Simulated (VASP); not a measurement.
# Mn3Al (Fm-3m) in VASP: a series of runs

Runs on Mn3Al. Level: PBEsol. Tasks: single point.

Everything below comes from runs of VASP 6.6.1. Logs are shortened: lines on timing, memory, paths and dates and some standing lists are left out, and cuts for length are marked.

**1. The cell of the first run**

It takes space group Fm-3m (No. 225, cubic). Conventional cell: a = 5.599 Å, b = 5.599 Å, c = 5.599 Å, α = 90.00°, β = 90.00°, γ = 90.00°. Within 3.2 Å of Mn (site symmetry m-3m) lie 8 Mn at 2.42 Å and 6 Al at 2.80 Å. Within 3.2 Å of Mn (site symmetry -43m) lie 10 Mn at 2.42 to 2.80 Å and 4 Al at 2.42 Å. Al (site symmetry m-3m) has 14 Mn at 2.42 to 2.80 Å within 3.2 Å.

**2. Single point, PBEsol, collinear spin, ferromagnetic start (10.97 Å³/atom)**

INCAR reads:

```
SYSTEM = Mn3Al
PREC     = Accurate       ! precision mode
ENCUT    = 520            ! plane-wave cutoff, eV
EDIFF    = 1E-7           ! SCF threshold, eV
ISMEAR   = -1             ! smearing method
SIGMA    = 0.05           ! smearing width, eV
LREAL    = .FALSE.        ! projectors in reciprocal space
LASPH    = .TRUE.         ! aspherical terms in the spheres
NELM     = 150            ! most SCF steps
ALGO     = Fast           ! electronic algorithm
ISIF     = 2              ! what is computed and relaxed
LWAVE    = .FALSE.        ! write WAVECAR
LCHARG   = .TRUE.         ! write CHGCAR
ISPIN    = 2              ! spin polarisation
MAGMOM   = 4 4 4 0        ! initial moments
LORBIT   = 11             ! projections on sites
LMAXMIX  = 4              ! l up to which the mixer works
GGA      = PS             ! functional
LELF     = .TRUE.         ! ELF
LVHAR    = .TRUE.       
NBANDS   = 33             ! bands
```

KPOINTS reads:

```
Automatic mesh
0
G
  8 8 8
  0 0 0
```

POSCAR reads:

```
Mn3Al
1.0
    0.0000000000      2.7996845271      2.7996845271
    2.7996845271      0.0000000000      2.7996845271
    2.7996845271      2.7996845271      0.0000000000
Mn Al
3 1
Direct
    0.0000000000      0.0000000000      0.0000000000
    0.2500000000      0.2500000000      0.2500000000
    0.7500000000      0.7500000000      0.7500000000
    0.5000000000      0.5000000000      0.5000000000
```

Potentials or basis: VASP PAW PBE potentials, release 64 (Mn_pv, Al).

The run is started by

```sh
cat potpaw_PBE.64/Mn_pv/POTCAR potpaw_PBE.64/Al/POTCAR > POTCAR
mpirun -np 1 vasp_std > vasp.out
```

OUTCAR:

```text
SYSTEM = Mn3Al
   PREC = Accurate
   ENCUT = 520
   EDIFF = 1E-7
   ISMEAR = -1
   LREAL = .FALSE.
   LASPH = .TRUE.
   NELM = 150
   ISIF = 2
   ISPIN = 2
   LORBIT = 11
   GGA = PS

 ion  position               nearest neighbor table
   1  0.000  0.000  0.000-   3 2.42   3 2.42   3 2.42   2 2.42   3 2.42   2 2.42   2 2.42   2 2.42
                             4 2.80   4 2.80   4 2.80   4 2.80   4 2.80   4 2.80
   2  0.250  0.250  0.250-   1 2.42   1 2.42   1 2.42   1 2.42   4 2.42   4 2.42   4 2.42   4 2.42
                             3 2.80   3 2.80   3 2.80   3 2.80   3 2.80   3 2.80
   3  0.750  0.750  0.750-   4 2.42   4 2.42   4 2.42   1 2.42   4 2.42   1 2.42   1 2.42   1 2.42
                             2 2.80   2 2.80   2 2.80   2 2.80   2 2.80   2 2.80
   4  0.500  0.500  0.500-   2 2.42   2 2.42   2 2.42   2 2.42   3 2.42   3 2.42   3 2.42   3 2.42
                             1 2.80   1 2.80   1 2.80   1 2.80   1 2.80   1 2.80

  LATTYP: Found a face centered cubic cell.
 ALAT       =     5.5993690542

  Lattice vectors:

 A1 = (   0.0000000000,   2.7996845271,   2.7996845271)
 A2 = (   2.7996845271,   0.0000000000,   2.7996845271)
 A3 = (   2.7996845271,   2.7996845271,   0.0000000000)

Analysis of symmetry for initial positions (statically):
=====================================================================
 Subroutine PRICEL returns:
 Original cell was already a primitive cell.

 Routine SETGRP: Setting up the symmetry group for a
 face centered cubic supercell.

 Subroutine GETGRP returns: Found 48 space group operations
 (whereof 48 operations were pure point group operations)
 out of a pool of 48 trial point group operations.

The static configuration has the point symmetry O_h .

Analysis of symmetry for dynamics (positions and initial velocities):
=====================================================================
 Subroutine PRICEL returns:
 Original cell was already a primitive cell.

 Routine SETGRP: Setting up the symmetry group for a
 face centered cubic supercell.

 Subroutine GETGRP returns: Found 48 space group operations
 (whereof 48 operations were pure point group operations)
 out of a pool of 48 trial point group operations.

The dynamic configuration has the point symmetry O_h .

Analysis of structural, dynamic, and magnetic symmetry:
=====================================================================
 Subroutine PRICEL returns:
 Original cell was already a primitive cell.

 Routine SETGRP: Setting up the symmetry group for a
 face centered cubic supercell.

 Subroutine GETGRP returns: Found 48 space group operations
 (whereof 48 operations were pure point group operations)
 out of a pool of 48 trial point group operations.

The overall configuration has the point symmetry O_h .

 Subroutine INISYM returns: Found 48 space group operations
 (whereof 48 operations are pure point group operations),
 and found     1 'primitive' translations

----------------------------------------------------------------------------------------

                                     Primitive cell

  volume of cell :      43.8892

  direct lattice vectors                    reciprocal lattice vectors
     0.000000000  2.799684527  2.799684527    -0.178591550  0.178591550  0.178591550
     2.799684527  0.000000000  2.799684527     0.178591550 -0.178591550  0.178591550
     2.799684527  2.799684527  0.000000000     0.178591550  0.178591550 -0.178591550

  length of vectors
     3.959351829  3.959351829  3.959351829     0.309329639  0.309329639  0.309329639

  position of ions in fractional coordinates (direct lattice)
     0.000000000  0.000000000  0.000000000
     0.250000000  0.250000000  0.250000000
     0.750000000  0.750000000  0.750000000
     0.500000000  0.500000000  0.500000000

  ion indices of the primitive-cell ions
   primitive index   ion index
                 1           1
                 2           2
                 3           3
                 4           4

----------------------------------------------------------------------------------------

 KPOINTS: Automatic mesh

Automatic generation of k-mesh.
 Grid dimensions read from file:
 generate k-points for:    8    8    8

 Generating k-lattice:

[... 23 lines left out ...]
  0.125000  0.125000  0.000000      6.000000
[... 16 lines left out ...]
  0.500000  0.250000  0.125000     48.000000
 -0.375000  0.250000  0.125000     24.000000
 [... further k-points ...]
   k-points           NKPTS =     29   k-points in BZ     NKDIM =     29   number of bands    NBANDS=     33
   number of dos      NEDOS =    301   number of ions     NIONS =      4
   total plane-waves  NPLWV =  27000
   dimension x,y,z NGX =    30 NGY =   30 NGZ =   30
   dimension x,y,z NGXF=    60 NGYF=   60 NGZF=   60
   ions per type =               3   1
   NGX,Y,Z   is equivalent  to a cutoff of  12.60, 12.60, 12.60 a.u.
   NGXF,Y,Z  is equivalent  to a cutoff of  25.19, 25.19, 25.19 a.u.
 SYSTEM =  Mn3Al
   PREC   = accura    normal or accurate (medium, high low for compatibility)
   ISTART =      0    job   : 0-new  1-cont  2-samecut
   ICHARG =      2    charge: 1-file 2-atom 10-const
   ISPIN  =      2    spin polarized calculation?
   LNONCOLLINEAR =      F non collinear calculations
   LSORBIT =      F    spin-orbit coupling
   LASPH  =      T    aspherical Exc in radial PAW
   ENCUT  =  520.0 eV  38.22 Ry    6.18 a.u.   7.36  7.36  7.36*2*pi/ulx,y,z
   NELM   =    150;   NELMIN=  2; NELMDL= -5     # of ELM steps
   EDIFF  = 0.1E-06   stopping-criterion for ELM
   LREAL  =      F    real-space projection
   EDIFFG = 0.1E-05   stopping-criterion for IOM
   NSW    =      0    number of steps for IOM
   IBRION =     -1    ionic relax: 0-MD 1-quasi-New 2-CG
   NFREE  =      0    steps in history (QN), initial steepest desc. (CG)
   ISIF   =      2    stress and relaxation
   ISYM   =      2    0-nonsym 1-usesym 2-fastsym
   POTIM  = 0.5000    time-step for ionic-motion
   TEBEG  =    0.0;   TEEND  =   0.0 temperature during run
   PSTRESS=    0.0 pullay stress
   NELECT =      42.0000    total number of electrons
   NUPDOWN=      -1.0000    fix difference up-down
   EMIN   =  10.00;   EMAX   =-10.00  energy-range for DOS
   EFERMI =   0.00;   METHOD = LEGACY
   ISMEAR =    -1;   SIGMA  =   0.05  broadening in eV -4-tet -1-fermi 0-gaus
   EFERMI_NEDOS =   21; number of points for ismear=-14 and -15
   IALGO  =     68    algorithm
   IMIX   =      4    mixing-type and parameters
     AMIX     =   0.40;   BMIX     =  1.00
     AMIX_MAG =   1.60;   BMIX_MAG =  1.00
  volume/ion in A,a.u.               =      10.97        74.04
  Fermi-wavevector in a.u.,A,eV,Ry     =   1.613264  3.048627 35.410814  2.602621
  Thomas-Fermi vector in A             =   2.708362
   LORBIT       =     11    0 simple, 1 ext, 2 COOP (PROOUT), +10 PAW based schemes
   GGA     = PS    functional components
   LHFCALC =     F    Hartree Fock is set to
   AEXX    =    0.0000 exact exchange contribution
   IVDW    =     0    specifies the selected vdW correction
   LEPSILON=     F    determine dielectric tensor
   LRPA    =     F    only Hartree local field effects (RPA)
 spin polarized calculation
 RMM-DIIS sequential band-by-band and
  energy-cutoff  :      520.00
  volume of cell :       43.89
 maximum number of plane-waves:      1243
 NGX is ok and might be reduce to    30
   NGX = 15   NGY = 15   NGZ = 15

 number of electron      42.0000000 magnetization      12.0000000

 number of electron      41.9999957 magnetization       1.8094177

 Free energy of the ion-electron system (eV)
  ---------------------------------------------------
  ext. energy  EPLUGINS =         0.00000000
  ---------------------------------------------------
  free energy    TOTEN  =       -33.50280758 eV

  energy without entropy =      -33.45906193  energy(sigma->0) =      -33.48093476

 E-fermi :  10.5545     XC(G=0): -13.4905

 val. band max:       10.5514790647   @ k =  -0.3750   0.2500   0.1250
 cond. band min:      10.5600251866   @ k =  -0.2500   0.1250   0.0000
 fundamental gap:      0.0085461219
 Fermi energy:        10.5544694634

 spin component 1

 k-point     1 :       0.0000    0.0000    0.0000
  band No.  band energies     occupation
      1     -37.9535      1.00000
      2     -37.9535      1.00000
      3     -37.9535      1.00000
      4     -37.4450      1.00000
      5     -37.4450      1.00000
      6     -37.4450      1.00000
[... 853 lines left out ...]
     32      21.5678      0.00000
     33      22.1149      0.00000

 [... further k-points ...]

 spin component 2

 k-point     1 :       0.0000    0.0000    0.0000
  band No.  band energies     occupation
      1     -37.3481      1.00000
      2     -37.3481      1.00000
      3     -37.3481      1.00000
      4     -36.7773      1.00000
      5     -36.7773      1.00000
      6     -36.7773      1.00000
[... 853 lines left out ...]
     32      21.7769      0.00000
     33      22.2938      0.00000

 [... further k-points ...]

------------------------ aborting loop because EDIFF is reached ----------------------------------------

  FORCE on cell =-STRESS in cart. coord.  units (eV):
  Direction    XX          YY          ZZ          XY          YZ          ZX
  --------------------------------------------------------------------------------------
  -------------------------------------------------------------------------------------
  Total        0.7612145      0.7612145      0.7612145      0.0000000      0.0000000     -0.0000000
  in kB       27.7881954     27.7881954     27.7881954      0.0000000      0.0000000     -0.0000000
  external PRESSURE =      27.7881954 kB  Pullay stress =       0.0000000 kB

 VOLUME and BASIS-vectors are now :
 -----------------------------------------------------------------------------
  energy-cutoff  :      520.00
  volume of cell :       43.89
      direct lattice vectors                 reciprocal lattice vectors
     0.000000000  2.799684527  2.799684527    -0.178591550  0.178591550  0.178591550
     2.799684527  0.000000000  2.799684527     0.178591550 -0.178591550  0.178591550
     2.799684527  2.799684527  0.000000000     0.178591550  0.178591550 -0.178591550

 POSITION                                       TOTAL-FORCE (eV/Angst)
 -----------------------------------------------------------------------------------
      0.00000      0.00000      0.00000         0.000000      0.000000      0.000000
      1.39984      1.39984      1.39984        -0.000000     -0.000000     -0.000000
      4.19953      4.19953      4.19953         0.000000      0.000000      0.000000
      2.79968      2.79968      2.79968         0.000000     -0.000000      0.000000
 -----------------------------------------------------------------------------------
    total drift:                                0.000000     -0.000000      0.000000

  FREE ENERGIE OF THE ION-ELECTRON SYSTEM (eV)
  ---------------------------------------------------
  free  energy   TOTEN  =       -33.5028075787 eV

  energy  without entropy=      -33.4590619345  energy(sigma->0) =      -33.48093476

 total charge

# of ion       s       p       d       tot
------------------------------------------
    1        0.422   6.423   5.103  11.948
    2        0.384   6.396   5.240  12.021
    3        0.384   6.396   5.240  12.021
    4        0.427   0.482   0.000   0.909
--------------------------------------------------
tot          1.617  19.698  15.584  36.899

 magnetization (x)

# of ion       s       p       d       tot
------------------------------------------
    1       -0.005  -0.003   0.540   0.532
    2        0.001  -0.001   0.634   0.635
    3        0.001  -0.001   0.634   0.635
    4       -0.001  -0.011   0.000  -0.012
--------------------------------------------------
tot         -0.003  -0.015   1.807   1.790
```

Wall time 4.2 min (1 thread of AMD EPYC 7R13, shared host); peak memory 0.19 GiB.

What came out:

- Free energy: -33.5028 eV
- Pressure: 2.8 GPa
- Net moment: 1.81 μB per cell
- Site moments: Mn +0.53, +0.64 (each value once); Al -0.01 μB
- Valence electrons inside the program's atomic spheres: Mn 11.95, 12.02 (each value once); Al 0.91

Caveat: the PAW data sets were made with another functional, which shifts forces and pressure a little.

[end of part 1 of 3]
